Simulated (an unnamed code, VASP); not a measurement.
**InTe in two plane-wave programs**

Aim: how closely do two programs agree when they are given the same cell, functional and k mesh? Of the first pair: The structure shown is the start of the unnamed-code relaxation below; VASP solves that cell, so the two are compared at the walk's first step.

Calculated with the unnamed code; plane waves, with VASP 6.6.1 beside it; LDA.

### 1. The starting structure

The cell holds 4 atoms: 2 Te and 2 In. Its edges and angles: a = 6.602 Å, b = 6.602 Å, c = 30.374 Å, α = 90.0°, β = 90.0°, γ = 141.4°. Vacuum lies along c. The height across the vacuum is the one that the program set for its solve, not the one typed.

### 2. The unnamed code: relaxation, LDA

The unnamed code runs on its default PAW (the set named soft_2) files.

The two programs are compared at the cell with which this relaxation starts, whose forces are those of its first step.

File input.yaml:

```yaml
crystal:
  lattice:
    - [6.6017701063, -4.6e-09, 0.0]
    - [-5.15930631, 4.1188501959, 0.0]
    - [0.0, 0.0, 19.09573799]
  atoms:
    - { symbol: Te, position: [0.59210865, 0.40789135, 0.41392965] }
    - { symbol: Te, position: [0.1745285, 0.8254715, 0.58607035] }
    - { symbol: In, position: [0.0, 0.0, 0.4987979] }
    - { symbol: In, position: [0.76663715, 0.23336285, 0.5012021] }
  periodic: [true, true, false]
kpoints:
  mp_grid: { grid: [6, 6, 1] }
scf:
  occupations: { method: fermi_dirac, width: 0.05 }
hamiltonian:
  xc: lda
output:
  forces: true
  stress: true
  write_density: true
  write_potential: true
  elf: true
  volumetric_format: npy
relax:
  f_tol: 0.02
  max_steps: 50
  cell: {}
```

On the command line:

```bash
> dft run input.yaml --threads 1 --pin off --max-ram 4096MiB --backend cpu --events-out ev --progress --plain --runs-dir out
```

Numbers of over 12 decimals in the logs are rounded to 6 here.

Output:

```text
Warning: crystal.periodic: the lattice vector that does not repeat stood 0.000° off the slab's normal, 19.096 Å along it as the deck builds it. The run solves the slab on a vector along the normal, 30.374 Å long, with every atom where it was (on the deck's vector they left 15.81 Å outside them, and the widest stretch free of ions among them is 1.62 Å). A fractional position that the run reports is one of the run's ce [...]
crystal.periodic: the lattice vector that does not repeat stood 0.000° off the slab's normal, 19.096 Å along it as the deck builds it. The run solves the slab on a vector along the normal, 30.374 Å long, with every atom where it was (on the deck's vector they left 15.81 Å outside them, and the widest stretch free of ions among them is 1.62 Å). A fractional position that the run reports is one of the run's cell, which [...]
Engine: dft, aarch64-unknown-linux-gnu
Pseudopotentials: kind: paw
Pseudopotential: Te, paw, valence charge 16, recommended cutoff 420 eV (normal), Te.paw
Pseudopotential: In, paw, valence charge 13, recommended cutoff 420 eV (normal), In.paw
Functional definition: SPW92
  exchange = slater_x
  correlation = pw_c
Crystal: 4 atoms, lattice volume = 825.929 Å³
Basis set: ecut = 420 eV, 16091 PW (Γ)
Bands: 35, of which v1, the nominal top of the filled ones, is band 29 counted from 1 (28 counted from 0)
Symmetry: 4 space group operations
Space group: C2/m (ITA 12), of the structure as read, at distance tolerance 9.4e-5 Å
k-points: 13 of 36
Non-local potential: Te, projectors of the file, l = 0: 2, l = 1: 2, l = 2: 2, l = 3: 2
Non-local potential: In, projectors of the file, l = 0: 2, l = 1: 2, l = 2: 2, l = 3: 2
PAW form: soft (Blöchl's): semilocal exchange-correlation on the pseudo side does not see the compensation charge
PAW frozen core: Te, regenerated for the run's functional, and the local potential with it (the file was generated under x = pbe(κ = 0.804, μ = 0.219515), c = pbe(β = 0.066725))
PAW frozen core: In, regenerated for the run's functional, and the local potential with it (the file was generated under x = pbe(κ = 0.804, μ = 0.219515), c = pbe(β = 0.066725))
PAW one-centre angular grid: Te, 590 points (default); XC on 64 Gauss nodes
PAW one-centre angular grid: In, 590 points (default); XC on 64 Gauss nodes
Initial density: superposition of atomic densities (neutral atoms: chi_scale 0, normalization atom), corrected by the library's trained network
Initial wavefunctions: pseudopotential atomic-orbital guess
Functional: x = slater, c = lda
SCF iter   1: F=—  HF=-24568.847093 eV  |F-HF|=—  |Δ(HF+E_count)|=         —  Δρ=2.40e-3  dr2=3.88e-2  ethr=1.77e-3  ⟨swp⟩=14.5  Hψ=2965  notcnv=0
[...]
Initial wavefunctions: pseudopotential atomic-orbital guess (no wavefunctions were taken with the density)
iter 1 solved again at ethr=1.34e-6 eV; its pass at ethr=3.10e-3 eV (dr2=7.78e-4 eV) is discarded
SCF iter   1: F=—  HF=-24569.314695 eV  |F-HF|=—  |Δ(HF+E_count)|=         —  Δρ=5.22e-5  dr2=3.42e-6  ethr=1.34e-6  ⟨swp⟩=4.8  Hψ=4275  notcnv=0
eigensolver tolerance schedule: the retry pair's looser diagonalisation over-reported the residual by 226.83 of it (diagonalisation noise at 0.11 of the residual, at the tolerance the schedule requests for it); recorded, not acted on — ethr = c·dr2/N_el stays at c = 1.0e-1
preconditioner: auto → Resta (q_TF=auto, 1.794 Å⁻¹)  ε∞=1.4  [insulator: Δε(μ)=1.284 eV  Ē_g=13.068 eV  σ=0.050 eV  W_gap=1.00  n_scr=78 (ndim 8)  ℏωp=8.5 eV  f_vac=0.771  D(μ)=0.00/eV (n_scr^D=0)  ε∞_Penn≈1.4  vacuum switching on, ρ_ref=1.2e-2 e/Å³]
SCF iter   2: F=—  HF=-24569.314756 eV  |F-HF|=—  |Δ(HF+E_count)|=   6.16e-5  Δρ=2.46e-5  dr2=8.38e-7  ethr=5.89e-9  ⟨swp⟩=3.0  Hψ=1071  notcnv=0
SCF iter   3: F=—  HF=-24569.314756 eV  |F-HF|=—  |Δ(HF+E_count)|=   1.06e-7  Δρ=6.37e-6  dr2=9.40e-8  ethr=1.45e-9  ⟨swp⟩=2.9  Hψ=971  notcnv=0
SCF iter   4: F=—  HF=-24569.314756 eV  |F-HF|=—  |Δ(HF+E_count)|=   1.01e-8  Δρ=1.06e-6  dr2=1.30e-8  ethr=1.62e-10  ⟨swp⟩=3.1  Hψ=995  notcnv=0
SCF iter   5: F=—  HF=-24569.314756 eV  |F-HF|=—  |Δ(HF+E_count)|=   2.56e-9  Δρ=3.92e-7  dr2=1.60e-9  ethr=2.24e-11  ⟨swp⟩=2.9  Hψ=930  notcnv=0
SCF iter   6: F=—  HF=-24569.314756 eV  |F-HF|=—  |Δ(HF+E_count)|=  2.76e-10  Δρ=1.25e-7  dr2=9.35e-11  ethr=2.76e-12  ⟨swp⟩=2.6  Hψ=611  notcnv=0
SCF iter   7: F=-24569.314756 eV  HF=-24569.314756 eV  |F-HF|=1.46e-11  |Δ(HF+E_count)|=    0.00e0  Δρ=3.86e-8  dr2=5.38e-12  ethr=1.00e-12  ⟨swp⟩=12.6  Hψ=2937  notcnv=0
SCF 7 converged in 7 iterations: F = -24569.314756 eV  dr2 = 5.38e-12
relax step   7: F+E_penalty+E_count = -24569.31475638 eV  Δ(F+E_penalty+E_count) = +2.351e-3 eV  max|allowed force component| = 1.758e-2 eV/Å  Δτ_max = 0.0000 Å  P = +0.012 N/m  Ω = 717.599 Å³  fix = [c, alpha, beta]  reactions: c -0.000 N/m; alpha -0.000, beta +0.000 N/m/rad  stress off target by 2.84e-2 N/m on what of the cell is left free  SCF on the basis re-selected at this cell (its energy is not comparable with the rows above)  (7 SCF iters)
basis re-selected at this cell: Δ(F+E_penalty+E_count) = +2.351e-3 eV, ΔP = -0.009 N/m vs the last step (what re-selecting the basis moved, of the pressure what is left beyond the Pulay correction that the steps carried, after the strain that the cell walked since its last selection, with what the two solves' SCF thresholds leave and, on support functions, any second-order correction that the steps lacked; it is no measure of the basis error at this ecutwfc). The dense FFT grid was sized anew with the basis: this SCF ran on 40×40×216 points, the steps before it on 45×45×216, so part of this shift can come from that change (see relax.cell in the input reference). [rest of the remark cut]
WARN: The output density's exchange-correlation potential varies sharply where the density is thin. Do not read a vacuum level from v_tot or v_xc, or from such a field of the output density. On a cell that repeats whose density bears no net charge and no dipole along the vacuum's axis use v_es (v_loc + v_h of the components); under efield.dipole_correction with no amplitude use v_es + v_field, which holds any externa [...]
SCF converged after 7 iterations
Free energy (F): -24569.314756 eV
Harris-Foulkes:  -24569.314756 eV  (|F-HF|=1.46e-11)
Internal energy: -24569.314756 eV  (E = F + TS)
E sigma→0 (E₀):  -24569.314756 eV
Entropy (-TS):   -0.000000 eV (-0.000 meV/atom)
Fermi energy:    -4.575129 eV
--- Per-component energies (eV) ---
  E_band       = -1386.770167
  E_kinetic    = 851.064777
  E_local      = -82101.898939  (includes V_loc(G=0)·N_el)
  E_nonlocal   = 130.981229
  E_hartree    = 40757.849767
  E_xc         = -673.875926
  E_vxc        = -410.726678  (∫ρ·V_xc dr)
  E_paw        = -17050.927150  (= ΣΔE_a)
  E_vpaw       = -1371.889570  (= ΣTr[D̂ρ^β])
  E_aug_tail   = -0.000344  (compensation charges beyond the density's cutoff)
  E_ewald      = 33515.565435
  E_core_change = 1.926395  (= ΣΔE_core)
  E_smearing   = -0.000000  (= −TS)
  E_closure    = -0.000000  (closes the sum)
  Σ components = -24569.314756   (vs F -24569.314756, Δ=0.00e0)
--- Forces (eV/Å), atoms counted from 1 ---
  atom   1  Te     0.01757770    -0.00615589     0.01091478
  atom   2  Te    -0.01757770     0.00615589    -0.01091478
  atom   3  In     0.00347621    -0.00121740     0.00285285
  atom   4  In    -0.00347621     0.00121740    -0.00285285
  max |Σ_I F_I| component: 1.73e-18 eV/Å
--- 2D stress c σ (N/m, compression-positive) ---
       -0.000495       0.010131       0.000000
        0.010131       0.024885       0.000000
        0.000000       0.000000      -0.000000
  P = ½ c Tr σ = 0.0122 N/m
--- Band table (eV; the first three rows and the last of 13) ---
  k-point 0: bands = [... 25 lower, -6.5585, -6.4766, -6.3088, -5.8074, -3.8589, -3.5063, -2.0765, -1.4559, ... 2 higher]
  k-point 1: bands = [... 25 lower, -7.2870, -6.6336, -6.4584, -6.2935, -3.4743, -2.7854, -2.3947, -1.2775, ... 2 higher]
  k-point 2: bands = [... 25 lower, -7.3941, -7.0831, -6.5354, -6.4963, -3.3031, -3.1296, -1.8540, -1.2710, ... 2 higher]
  k-point 12: bands = [... 25 lower, -6.8143, -6.2245, -5.7076, -5.2047, -3.1713, -3.0971, -1.4145, -1.1798, ... 2 higher]
  the weakly bound empty levels are not read free of the cell's end (no_gap_told)
--- Relaxed structure (6 steps of the walk, 6 accepted, 1 SCFs on fresh bases) ---
  F+E_penalty+E_count = -24569.31475638 eV   max|allowed force component| = 1.758e-2 eV/Å   (the final SCF, on the basis selected at the relaxed cell)
  cell:  # Å, volume = 717.5987 Å³
    - [5.962747, 0.156448, 0]
    - [-4.562300, 3.842428, 0]
    - [0, 0, 30.374307]
  atoms:
    - { symbol: Te, position: [0.597024, 0.402976, 0.253460] }
    - { symbol: Te, position: [0.169613, 0.830387, 0.375221] }
    - { symbol: In, position: [0.00239161, -0.00239161, 0.303873] }
    - { symbol: In, position: [0.764246, 0.235754, 0.324808] }
```

Elapsed: 3.2 min, on 1 thread of Arm Neoverse V1, shared host; peak memory 0.83 GiB.

The column dr2 measures how far the density is from self-consistency, as an energy; F and HF (Harris–Foulkes) agree once it is small.

### 3. VASP: single point, LDA, start cell, pair 1

The same cell, functional (in two slightly different forms), mesh and smearing now go to VASP, with its own data sets.

Lines of VASP's logs that name or quote its potential files are left out.

File INCAR:

```
SYSTEM = InTe
PREC = Accurate
ENCUT = 400
EDIFF = 1E-06
NELM = 120
ISMEAR = -1
SIGMA = 0.05
LREAL = .FALSE.
ALGO = Normal
GGA = PW92
NBANDS = 25
LORBIT = 11
LWAVE = .FALSE.
LCHARG = .FALSE.
ISIF = 2
LDIPOL = .TRUE.
IDIPOL = 3
DIPOL = 0.5 0.5 0.314
LVHAR = .TRUE.
LASPH = .TRUE.
GGA_COMPAT = .FALSE.
EFERMI = MIDGAP
NELMDL = -8
```

File POSCAR:

```
InTe
1.0
    6.6017700000      0.0000000000      0.0000000000
   -5.1593060000      4.1188500000      0.0000000000
    0.0000000000      0.0000000000     30.3743070000
Te In
2 2
Direct
    0.5921086255      0.4078912757      0.2602295420
    0.1745284665      0.8254714347      0.3684510728
    0.9999999685      0.9999999327      0.3135845700
    0.7666371235      0.2333627777      0.3150960448
```

File KPOINTS:

```
Automatic mesh
0
Gamma
6 6 1
0 0 0
```

The projector-augmented-wave data sets are Te and In_d (LDA family, release 64).

On the command line:

```bash
> mpirun -np 1 vasp_std
```

Output:

```text
[banner, memory and clock lines left out]
running    1 mpi-ranks, on    1 nodes
 distrk:  each k-point on    1 cores,    1 groups
 distr:  one band on    1 cores,    1 groups

 POSCAR found type information on POSCAR TeIn
 POSCAR found :  2 types and       4 ions
|                                                                             |
|               ----> ADVICE to this user running VASP <----                  |
|                                                                             |
|     You enforced a specific xc type in the INCAR file but a different       |
|     [... a line on the potential file left out ...]
|     I HOPE YOU KNOW WHAT YOU ARE DOING!                                     |
|                                                                             |

 LDA part: xc-table for (Slater(with rela. corr.)+PW92), standard interpolation
 POSCAR, INCAR and KPOINTS ok, starting setup
 FFT: planning ... GRIDC
 FFT: planning ... GRID_SOFT
 FFT: planning ... GRID
 WAVECAR not read
 entering main loop
       N       E                     dE             d eps       ncg     rms          rms(c)
DAV:   1     0.225975728817E+03    0.22598E+03   -0.12024E+04   874   0.848E+02
DAV:   2     0.721680045517E+01   -0.21876E+03   -0.21659E+03   810   0.256E+02
DAV:   3    -0.138291854986E+02   -0.21046E+02   -0.20984E+02   818   0.937E+01
DAV:   4    -0.145553436102E+02   -0.72616E+00   -0.72569E+00   944   0.217E+01
DAV:   5    -0.145708690095E+02   -0.15525E-01   -0.15525E-01  1059   0.288E+00
DAV:   6    -0.145712619129E+02   -0.39290E-03   -0.39290E-03  1036   0.354E-01
DAV:   7    -0.145712794051E+02   -0.17492E-04   -0.17492E-04  1059   0.729E-02
DAV:   8    -0.145712802055E+02   -0.80034E-06   -0.79965E-06   819   0.136E-02    0.748E+00
DAV:   9    -0.142201298035E+02    0.35115E+00   -0.59310E-01   889   0.884E+00    0.453E+00
DAV:  10    -0.141530297993E+02    0.67100E-01   -0.45452E-01   982   0.434E+00    0.775E-01
DAV:  11    -0.141455955616E+02    0.74342E-02   -0.58890E-02   846   0.241E+00    0.762E-01
DAV:  12    -0.141458434806E+02   -0.24792E-03   -0.37221E-03   908   0.309E-01    0.581E-01
DAV:  13    -0.141463881294E+02   -0.54465E-03   -0.47037E-04   881   0.127E-01    0.344E-01
DAV:  14    -0.141471860735E+02   -0.79794E-03   -0.57485E-04   885   0.139E-01    0.126E-01
[...]
DAV:  19    -0.141480811484E+02   -0.21552E-04   -0.21909E-06   598   0.804E-03    0.278E-02
DAV:  20    -0.141481680233E+02   -0.86875E-04   -0.20828E-05   643   0.188E-02    0.734E-03
DAV:  21    -0.141481733372E+02   -0.53139E-05   -0.71573E-07   641   0.574E-03    0.543E-03
DAV:  22    -0.141482024307E+02   -0.29094E-04   -0.16813E-06   562   0.592E-03    0.115E-03
DAV:  23    -0.141482133205E+02   -0.10890E-04   -0.10008E-06   606   0.327E-03    0.188E-03
DAV:  24    -0.141482153409E+02   -0.20205E-05   -0.46248E-08   625   0.132E-03    0.266E-03
DAV:  25    -0.141482191010E+02   -0.37600E-05   -0.25720E-07   513   0.327E-03    0.851E-04
DAV:  26    -0.141482199531E+02   -0.85211E-06   -0.36095E-08   607   0.135E-03
   1 F= -.14148220E+02 E0= -.14148220E+02  d E =-.222125E-06
```

(Part 1 of 2 ends here.)

[Lines on the potential files, build, host, timing and source positions are cut from VASP's logs without a mark.]

[Logs are printed without paths, hosts, clocks, repeated set-up lines and the standing remarks that a program may print on its own settings, such as how far it seeks lower states.]

[Hosts, paths, dates, database ids (printed as entryN), source tags and the programs' standing remarks are cut or masked in the printed files.]

[VASP runs that did not converge can be left out without a line of their own.]
